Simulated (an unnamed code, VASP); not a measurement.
## Cross-check of SiC (Moissanite 3C) between VASP and the unnamed code

Wanted: the spread between two codes on one cell, functional and k mesh. The cell is taken from a series of runs on this material, whose earlier steps may have relaxed, scaled, displaced or heated it; both programs get it as it stands.

Method: plane waves, with VASP 6.6.1 beside it; LDA, in the unnamed code.

## 1. Set-up

Symmetry: R3m, No. 160, trigonal system. The conventional cell has a = 3.092 Å, b = 3.092 Å, c = 7.482 Å, α = 90.00°, β = 90.00°, γ = 120.00°. Nearest to C lie 4 Si at 1.88 to 1.89 Å. Nearest to Si lie 4 C at 1.88 to 1.89 Å. Farther neighbours are not listed.

## 2. VASP: zone-centre phonons, LDA, pair 1

Second derivatives magnify differences that forces hide, and they need a tight electronic threshold.

Lines of VASP's logs that name or quote its potential files are left out.

INCAR reads:

```
SYSTEM = SiC
PREC = Accurate
ENCUT = 600
EDIFF = 1E-08
NELM = 120
ISMEAR = 0
SIGMA = 0.01
LREAL = .FALSE.
ALGO = Normal
GGA = CA
NBANDS = 10
LORBIT = 11
LWAVE = .FALSE.
LCHARG = .FALSE.
ISIF = 2
IBRION = 8
LEPSILON = .TRUE.
LASPH = .TRUE.
GGA_COMPAT = .FALSE.
EFERMI = MIDGAP
KPAR = 2
```

POSCAR reads:

```
SiC
1.0
   -0.0175227200      2.1686567504      2.1686567504
    2.1686567504     -0.0175227200      2.1686567504
    2.1686567504      2.1686567504     -0.0175227200
C Si
1 1
Direct
    0.7496060801      0.7496060801      0.7496060801
    0.0003939199      0.0003939199      0.0003939199
```

KPOINTS reads:

```
Automatic mesh
0
Gamma
12 12 12
0 0 0
```

Potentials, in the order of the species: C and Si (LDA family, release 64).

Launch:

```
mpirun -np 2 vasp_std
```

Numbers of over 12 decimals in the logs are rounded to 6 here.

The program printed:

```text
[banner, memory and clock lines left out]
running    2 mpi-ranks, on    1 nodes
 distrk:  each k-point on    1 cores,    2 groups
 distr:  one band on    1 cores,    1 groups

 POSCAR found type information on POSCAR C Si
 POSCAR found :  2 types and       2 ions
 LDA part: xc-table for (Slater(with rela. corr.)+CA(PZ))
 , standard interpolation
 POSCAR, INCAR and KPOINTS ok, starting setup
 FFT: planning ... GRIDC
 FFT: planning ... GRID_SOFT
 FFT: planning ... GRID
 WAVECAR not read
 entering main loop
       N       E                     dE             d eps       ncg     rms          rms(c)
DAV:   1     0.352233348508E+01    0.35223E+01   -0.44156E+03  3908   0.768E+02
DAV:   2    -0.179693714762E+02   -0.21492E+02   -0.20397E+02  4938   0.117E+02
DAV:   3    -0.186752674027E+02   -0.70590E+00   -0.70439E+00  4418   0.186E+01
DAV:   4    -0.186786810843E+02   -0.34137E-02   -0.34133E-02  4370   0.163E+00
DAV:   5    -0.186786989649E+02   -0.17881E-04   -0.17880E-04  4426   0.107E-01    0.908E+00
DAV:   6    -0.167290893632E+02    0.19496E+01   -0.75105E+00  3984   0.131E+01    0.398E+00
DAV:   7    -0.166590250674E+02    0.70064E-01   -0.36985E-01  4500   0.382E+00    0.178E+00
DAV:   8    -0.166384616527E+02    0.20563E-01   -0.26826E-02  4056   0.106E+00    0.177E-01
DAV:   9    -0.166380924272E+02    0.36923E-03   -0.18260E-03  4708   0.249E-01    0.947E-02
DAV:  10    -0.166381076332E+02   -0.15206E-04   -0.11707E-04  4038   0.723E-02    0.316E-02
DAV:  11    -0.166381080536E+02   -0.42039E-06   -0.37333E-06  4546   0.130E-02    0.131E-02
DAV:  12    -0.166381078229E+02    0.23072E-06   -0.65853E-07  3964   0.440E-03    0.105E-03
DAV:  13    -0.166381078212E+02    0.17286E-08   -0.58044E-08  4252   0.150E-03
   1 F= -.16638108E+02 E0= -.16638108E+02  d E =0.000000E+00
 Linear response reoptimize wavefunctions to high precision
DAV:   1    -0.166381078209E+02    0.25011E-09   -0.12730E-09  3000   0.249E-04
DAV:   2    -0.166381078209E+02   -0.22737E-12   -0.76219E-11  1984   0.729E-05
 Linear response G [H, r] |phi>, progress :
  Direction:   1
       N       E                     dE             d eps       ncg     rms
RMM:   1    -0.386569400956E+02   -0.38657E+02   -0.29281E+01  9699   0.432E+01
RMM:   2    -0.305208080145E+02    0.81361E+01   -0.20951E+00  6081   0.113E+01
RMM:   3    -0.305497191564E+02   -0.28911E-01    0.70266E-03  6236   0.114E+00
RMM:   4    -0.305524771294E+02   -0.27580E-02    0.40655E-03  6598   0.133E-01
RMM:   5    -0.305528640245E+02   -0.38690E-03    0.53472E-04  6519   0.175E-02
RMM:   6    -0.305529117326E+02   -0.47708E-04    0.64337E-05  6879   0.246E-03
RMM:   7    -0.305529167266E+02   -0.49940E-05    0.13794E-05  6441   0.402E-04
RMM:   8    -0.305529172531E+02   -0.52657E-06    0.63292E-06  5644   0.108E-04
RMM:   9    -0.305529172849E+02   -0.31732E-07    0.50783E-06  4884   0.751E-05
RMM:  10    -0.305529173194E+02   -0.34567E-07    0.57504E-06  4309   0.742E-05
RMM:  11    -0.305529174175E+02   -0.98124E-07    0.11132E-05  3617   0.747E-05
RMM:  12    -0.305529175101E+02   -0.92540E-07    0.90566E-06  2682   0.746E-05
 Linear response G [H, r] |phi>, progress :
  Direction:   2
       N       E                     dE             d eps       ncg     rms
RMM:   1    -0.382462136987E+02   -0.38246E+02   -0.54661E+01  9891   0.411E+01
RMM:   2    -0.323877440722E+02    0.58585E+01   -0.76061E-01  6021   0.979E+00
RMM:   3    -0.324731784247E+02   -0.85434E-01    0.74668E-02  6234   0.939E-01
RMM:   4    -0.324810152253E+02   -0.78368E-02    0.10721E-02  6577   0.106E-01
RMM:   5    -0.324819722172E+02   -0.95699E-03    0.13469E-03  6524   0.138E-02
RMM:   6    -0.324820926179E+02   -0.12040E-03    0.14704E-04  6913   0.194E-03
RMM:   7    -0.324821052507E+02   -0.12633E-04    0.20677E-05  6439   0.347E-04
RMM:   8    -0.324821068639E+02   -0.16132E-05    0.46626E-06  5547   0.122E-04
RMM:   9    -0.324821071882E+02   -0.32423E-06    0.18039E-05  4903   0.998E-05
RMM:  10    -0.324821082165E+02   -0.10283E-05    0.85621E-05  4459   0.100E-04
RMM:  11    -0.324821075043E+02    0.71220E-06    0.11491E-04  3668   0.101E-04
RMM:  12    -0.324821075135E+02   -0.92491E-08   -0.52811E-06  2719   0.100E-04
 Linear response G [H, r] |phi>, progress :
  Direction:   3
       N       E                     dE             d eps       ncg     rms
RMM:   1    -0.277530184998E+02   -0.27753E+02    0.63920E+01  9557   0.424E+01
RMM:   2    -0.240603653463E+02    0.36927E+01   -0.16990E+00  6015   0.107E+01
RMM:   3    -0.241016418521E+02   -0.41277E-01    0.25490E-02  6216   0.110E+00
RMM:   4    -0.241059445472E+02   -0.43027E-02    0.61586E-03  6647   0.130E-01
RMM:   5    -0.241065150870E+02   -0.57054E-03    0.79421E-04  6516   0.178E-02
RMM:   6    -0.241065882132E+02   -0.73126E-04    0.70374E-05  6873   0.259E-03
RMM:   7    -0.241065960308E+02   -0.78176E-05   -0.77611E-06  6353   0.448E-04
RMM:   8    -0.241065971745E+02   -0.11437E-05   -0.17388E-05  5669   0.130E-04
RMM:   9    -0.241065970131E+02    0.16139E-06   -0.61095E-06  4816   0.895E-05
RMM:  10    -0.241065970920E+02   -0.78946E-07    0.52560E-05  4318   0.883E-05
RMM:  11    -0.241065952487E+02    0.18433E-05    0.13380E-04  3761   0.888E-05
RMM:  12    -0.241065958207E+02   -0.57196E-06    0.14353E-05  2892   0.881E-05
 Linear response to external field (no local field effect), progress :
[...]
change of polarisation eV/A/(eV/A) component  3 :     0.024    -0.163     0.479
 dielectric tensor                  component  3 :     0.206    -1.432     5.202
 Linear response to external field, progress :
  Direction:   1
       N       E                     dE             d eps       ncg     rms          rms(c)
RMM:   1    -0.351128310271E+00   -0.35113E+00   -0.14057E+00 22055   0.255E+00
RMM:   2    -0.360185053438E+00   -0.90567E-02   -0.27655E-03 15281   0.380E-01    0.876E-01
RMM:   3    -0.350297210886E+00    0.98878E-02   -0.50139E-03 15323   0.420E-01    0.508E-01
RMM:   4    -0.359656035495E+00   -0.93588E-02   -0.61432E-03 15445   0.467E-01    0.743E-02
RMM:   5    -0.361720235697E+00   -0.20642E-02   -0.13363E-04 15568   0.853E-02    0.959E-03
RMM:   6    -0.361814377935E+00   -0.94142E-04   -0.12375E-06 16167   0.856E-03    0.489E-03
RMM:   7    -0.361858813097E+00   -0.44435E-04   -0.77923E-08 15949   0.219E-03    0.343E-04
RMM:   8    -0.361864428420E+00   -0.56153E-05   -0.11304E-08 16951   0.533E-04    0.108E-04
RMM:   9    -0.361863655070E+00    0.77335E-06   -0.11296E-09 14157   0.122E-04    0.399E-05
RMM:  10    -0.361864049113E+00   -0.39404E-06    0.19917E-12  9876   0.340E-05    0.908E-06
 change of polarisation eV/A/(eV/A) component  1 :     0.683     0.092    -0.099
 dielectric tensor                  component  1 :     6.988     0.808    -0.868
 Linear response to external field, progress :
  Direction:   2
       N       E                     dE             d eps       ncg     rms          rms(c)
RMM:   1    -0.351125959999E+00   -0.35113E+00   -0.14057E+00 22052   0.255E+00
RMM:   2    -0.360185135486E+00   -0.90592E-02   -0.27668E-03 15285   0.380E-01    0.876E-01
RMM:   3    -0.350288500170E+00    0.98966E-02   -0.50148E-03 15322   0.420E-01    0.508E-01
RMM:   4    -0.359662989038E+00   -0.93745E-02   -0.61438E-03 15448   0.467E-01    0.743E-02
RMM:   5    -0.361727438690E+00   -0.20644E-02   -0.13355E-04 15566   0.853E-02    0.959E-03
RMM:   6    -0.361822011266E+00   -0.94573E-04   -0.12607E-06 16167   0.855E-03    0.490E-03
RMM:   7    -0.361866369759E+00   -0.44358E-04   -0.75466E-08 15958   0.219E-03    0.349E-04
RMM:   8    -0.361872109578E+00   -0.57398E-05   -0.58548E-09 16966   0.540E-04    0.108E-04
RMM:   9    -0.361871341605E+00    0.76797E-06    0.10587E-09 14177   0.121E-04    0.398E-05
RMM:  10    -0.361871736906E+00   -0.39530E-06    0.15970E-09  9816   0.340E-05    0.905E-06
 change of polarisation eV/A/(eV/A) component  2 :     0.040     0.683    -0.047
 dielectric tensor                  component  2 :     0.347     6.988    -0.408
 Linear response to external field, progress :
  Direction:   3
       N       E                     dE             d eps       ncg     rms          rms(c)
RMM:   1    -0.351134271527E+00   -0.35113E+00   -0.14057E+00 22044   0.255E+00
RMM:   2    -0.360185127954E+00   -0.90509E-02   -0.27658E-03 15279   0.379E-01    0.876E-01
RMM:   3    -0.350293684456E+00    0.98914E-02   -0.50139E-03 15322   0.420E-01    0.508E-01
RMM:   4    -0.359651150959E+00   -0.93575E-02   -0.61436E-03 15446   0.467E-01    0.743E-02
RMM:   5    -0.361715383422E+00   -0.20642E-02   -0.13350E-04 15571   0.853E-02    0.959E-03
RMM:   6    -0.361809583768E+00   -0.94200E-04   -0.11141E-06 16164   0.855E-03    0.489E-03
RMM:   7    -0.361853946099E+00   -0.44362E-04   -0.82597E-08 15954   0.219E-03    0.344E-04
RMM:   8    -0.361859582941E+00   -0.56368E-05   -0.21684E-08 16944   0.535E-04    0.108E-04
RMM:   9    -0.361858809107E+00    0.77383E-06   -0.26836E-09 14179   0.121E-04    0.399E-05
RMM:  10    -0.361859203574E+00   -0.39447E-06   -0.91546E-10  9834   0.340E-05    0.907E-06
 change of polarisation eV/A/(eV/A) component  3 :     0.091    -0.098     0.683
 dielectric tensor                  component  3 :     0.801    -0.860     6.988
 Linear response DOF=           2
 Linear response progress:
  Degree of freedom:   1/  2
       N       E                     dE             d eps       ncg     rms          rms(c)
RMM:   1    -0.126153881337E+00   -0.12615E+00    0.54230E-02 21080   0.208E+00
RMM:   2    -0.122957853048E+00    0.31960E-02   -0.24239E-03 14566   0.408E-01    0.203E-01
RMM:   3    -0.123015852810E+00   -0.58000E-04   -0.74604E-04 14404   0.171E-01    0.100E-01
RMM:   4    -0.124046908618E+00   -0.10311E-02   -0.57373E-04 14559   0.142E-01    0.185E-02
RMM:   5    -0.124025556927E+00    0.21352E-04   -0.62710E-06 15311   0.211E-02    0.178E-03
RMM:   6    -0.124032854368E+00   -0.72974E-05   -0.44944E-08 15810   0.238E-03    0.871E-04
RMM:   7    -0.124028447437E+00    0.44069E-05    0.51752E-08 15676   0.488E-04    0.108E-04
RMM:   8    -0.124029165538E+00   -0.71810E-06   -0.34528E-09 15879   0.110E-04    0.269E-05
RMM:   9    -0.124029029442E+00    0.13610E-06   -0.73845E-09 16551   0.270E-05    0.682E-06
RMM:  10    -0.124029075557E+00   -0.46115E-07   -0.65485E-09 16466   0.105E-05    0.182E-06
RMM:  11    -0.124029076014E+00   -0.45673E-09   -0.34391E-08 13952   0.537E-06    0.177E-07
 first order change of Fermi-energy  -0.15481E+01
 force on displaced ion       1 direction 1 : -18.908  -0.235  -0.235
 Born effective charge ion    1 direction 1 :  -2.703   0.004   0.004
 Linear response progress:
  Degree of freedom:   2/  2
       N       E                     dE             d eps       ncg     rms          rms(c)
RMM:   1    -0.162843068287E-01   -0.16284E-01   -0.64966E-03 22729   0.872E-01
RMM:   2    -0.143349072738E-01    0.19494E-02   -0.75996E-04 14651   0.194E-01    0.130E-01
RMM:   3    -0.142180972175E-01    0.11681E-03   -0.10005E-05 14946   0.466E-02    0.739E-02
RMM:   4    -0.142781835529E-01   -0.60086E-04   -0.34164E-06 15100   0.456E-02    0.858E-03
RMM:   5    -0.142728329661E-01    0.53506E-05   -0.36539E-06 15367   0.743E-03    0.139E-03
RMM:   6    -0.142700035799E-01    0.28294E-05    0.24216E-07 15734   0.918E-04    0.691E-04
RMM:   7    -0.142686658974E-01    0.13377E-05    0.37099E-07 15700   0.263E-04    0.133E-04
RMM:   8    -0.142685179912E-01    0.14791E-06    0.44612E-08 16300   0.547E-05    0.247E-05
RMM:   9    -0.142685823675E-01   -0.64376E-07    0.16360E-08 16263   0.182E-05    0.308E-06
RMM:  10    -0.142685735167E-01    0.88509E-08    0.93663E-09 15502   0.490E-06    0.138E-06
 first order change of Fermi-energy   0.15486E+01
 force on displaced ion       2 direction 1 : -18.909  -0.235  -0.235
 Born effective charge ion    2 direction 1 :   2.701  -0.004  -0.004
 Born effective charges drift removed
 Linear response finished
```

Parts of OUTCAR (step 2):

```text
ion  position               nearest neighbor table
   1  0.750  0.750  0.750-   2 1.88   2 1.89   2 1.89   2 1.89
   2  0.000  0.000  0.000-   1 1.88   1 1.89   1 1.89   1 1.89

  LATTYP: Found a trigonal (rhomboedric) cell.
 ALAT       =     3.0669938454
 COS(alpha) =     0.4919039550

 Subroutine GETGRP returns: Found  6 space group operations
 (whereof  6 operations were pure point group operations)

The static configuration has the point symmetry C_3v.

 Found    189 irreducible k-points:

   k-points           NKPTS =    189   k-points in BZ     NKDIM =    189   number of bands    NBANDS=     10

   dimension x,y,z NGX =    28 NGY =   28 NGZ =   28
   dimension x,y,z NGXF=    56 NGYF=   56 NGZF=   56

   ENCUT  =  600.0 eV  44.10 Ry    6.64 a.u.   6.13  6.13  6.13*2*pi/ulx,y,z

   NELECT =       8.0000    total number of electrons

 k-points in reciprocal lattice and weights: Automatic mesh
   0.00000000  0.00000000  0.00000000       0.001
   0.08333333  0.00000000  0.00000000       0.003
   0.16666667  0.00000000  0.00000000       0.003
   0.25000000  0.00000000 -0.00000000       0.003
   0.33333333 -0.00000000 -0.00000000       0.003
   0.41666667  0.00000000  0.00000000       0.003
   0.50000000  0.00000000 -0.00000000       0.002
   0.08333333  0.08333333  0.00000000       0.003
   0.16666667  0.08333333  0.00000000       0.007
[...]
-0.41666667  0.50000000  0.41666667       0.003
   0.50000000  0.50000000  0.50000000       0.001

 average (electrostatic) potential at core
       1 -49.0040       2 -81.9019

  Total       -0.4761921     -0.4761921     -0.4761921      0.2545100      0.2545100      0.2545100
  in kB      -36.9537406    -36.9537406    -36.9537406     19.7506359     19.7506359     19.7506359
  external PRESSURE =     -36.9537406 kB  Pullay stress =       0.0000000 kB

  energy-cutoff  :      600.00
  volume of cell :       20.65
      direct lattice vectors                 reciprocal lattice vectors
    -0.017522720  2.168656750  2.168656750    -0.227781761  0.229637227  0.229637227
     2.168656750 -0.017522720  2.168656750     0.229637227 -0.227781761  0.229637227
     2.168656750  2.168656750 -0.017522720     0.229637227  0.229637227 -0.227781761

 POSITION                                       TOTAL-FORCE (eV/Angst)
 -----------------------------------------------------------------------------------
      3.23814      3.23814      3.23814        -0.000323     -0.000323     -0.000323
      0.00170      0.00170      0.00170         0.000323      0.000323      0.000323
 -----------------------------------------------------------------------------------
    total drift:                                0.000026      0.000026      0.000026

 MACROSCOPIC STATIC DIELECTRIC TENSOR (including local field effects in DFT)
 ------------------------------------------------------
           6.988415    -0.029995    -0.029995
          -0.029995     6.988415    -0.029995
          -0.029995    -0.029995     6.988415
 ------------------------------------------------------

 PIEZOELECTRIC TENSOR (including local field effects)  for field in x, y, z        (C/m^2)
          XX          YY          ZZ          XY          YZ          ZX
  --------------------------------------------------------------------------------
  x     0.01353    -0.00993    -0.00993    -0.00242     0.97685    -0.00242
  y    -0.00993     0.01353    -0.00993    -0.00242    -0.00242     0.97685
  z    -0.00993    -0.00993     0.01353     0.97685    -0.00242    -0.00242

 BORN EFFECTIVE CHARGES (including local field effects) (in |e|, cummulative output)
 ---------------------------------------------------------------------------------
 ion    1
    1    -2.70204     0.00365     0.00365
    2     0.00365    -2.70204     0.00365
    3     0.00365     0.00365    -2.70204
 ion    2
    1     2.70204    -0.00365    -0.00365
    2    -0.00365     2.70204    -0.00365
    3    -0.00365    -0.00365     2.70204

 Eigenvectors and eigenvalues of the dynamical matrix
 ----------------------------------------------------

   1 f  =   23.726279 THz   149.076609 2PiTHz  791.423484 cm-1    98.123962 meV
             X         Y         Z           dx          dy          dz
      3.238141  3.238141  3.238141     0.483190    0.483190    0.483190
      0.001702  0.001702  0.001702    -0.316007   -0.316007   -0.316007

   2 f  =   23.291120 THz   146.342421 2PiTHz  776.908126 cm-1    96.324288 meV
             X         Y         Z           dx          dy          dz
      3.238141  3.238141  3.238141     0.591795   -0.591795    0.000000
      0.001702  0.001702  0.001702    -0.387012    0.387012    0.000000

   3 f  =   23.291120 THz   146.342421 2PiTHz  776.908126 cm-1    96.324288 meV
             X         Y         Z           dx          dy          dz
      3.238141  3.238141  3.238141     0.341673    0.341673   -0.683346
      0.001702  0.001702  0.001702    -0.223441   -0.223441    0.446883

   4 f/i=    0.000011 THz     0.000067 2PiTHz    0.000357 cm-1     0.000044 meV
             X         Y         Z           dx          dy          dz
      3.238141  3.238141  3.238141     0.313536    0.119003   -0.432539
      0.001702  0.001702  0.001702     0.479441    0.181972   -0.661412

   5 f/i=    0.000011 THz     0.000067 2PiTHz    0.000357 cm-1     0.000044 meV
             X         Y         Z           dx          dy          dz
      3.238141  3.238141  3.238141     0.318433   -0.430747    0.112314
      0.001702  0.001702  0.001702     0.486928   -0.658672    0.171744

   6 f/i=    0.000646 THz     0.004060 2PiTHz    0.021553 cm-1     0.002672 meV
             X         Y         Z           dx          dy          dz
      3.238141  3.238141  3.238141    -0.316007   -0.316007   -0.316007
      0.001702  0.001702  0.001702    -0.483190   -0.483191   -0.483190

 MACROSCOPIC STATIC DIELECTRIC TENSOR IONIC CONTRIBUTION
 ------------------------------------------------------
           3.385450    -0.050559    -0.050559
          -0.050559     3.385450    -0.050559
          -0.050559    -0.050559     3.385450
 ------------------------------------------------------

 ELASTIC MODULI CONTR FROM IONIC RELAXATION (kBar)
 Direction    XX          YY          ZZ          XY          YZ          ZX
 --------------------------------------------------------------------------------
 XX          -1.1113     -1.0813     -1.0813     -8.9672    -11.4974     -9.0287
 YY          -1.0813     -1.1113     -1.0813     -9.0287     -8.9672    -11.4974
 ZZ          -1.0813     -1.0813     -1.1113    -11.4974     -9.0287     -8.9672
 XY          -8.9672     -9.0287    -11.4974   -227.1838    -19.2579    -19.2579
 YZ         -11.4974     -8.9672     -9.0287    -19.2579   -227.1838    -19.2579
 ZX          -9.0287    -11.4974     -8.9672    -19.2579    -19.2579   -227.1838
 --------------------------------------------------------------------------------

 PIEZOELECTRIC TENSOR IONIC CONTR  for field in x, y, z        (C/m^2)
          XX          YY          ZZ          XY          YZ          ZX
  --------------------------------------------------------------------------------
  x    -0.03890    -0.02934    -0.02934    -0.01816    -0.82311    -0.03774
  y    -0.02934    -0.03890    -0.02934    -0.03774    -0.01816    -0.82311
  z    -0.02934    -0.02934    -0.03890    -0.82311    -0.03774    -0.01816
```

[end of part 1 of 2]

[Lines on the potential files, build, host, timing and source positions are cut from VASP's logs without a mark.]

[Logs are printed without paths, hosts, clocks, repeated set-up lines and the standing remarks that a program may print on its own settings, such as how far it seeks lower states.]

[Hosts, paths, dates, database ids (printed as entryN), source tags and the programs' standing remarks are cut or masked in the printed files.]

[VASP runs that did not converge can be left out without a line of their own.]
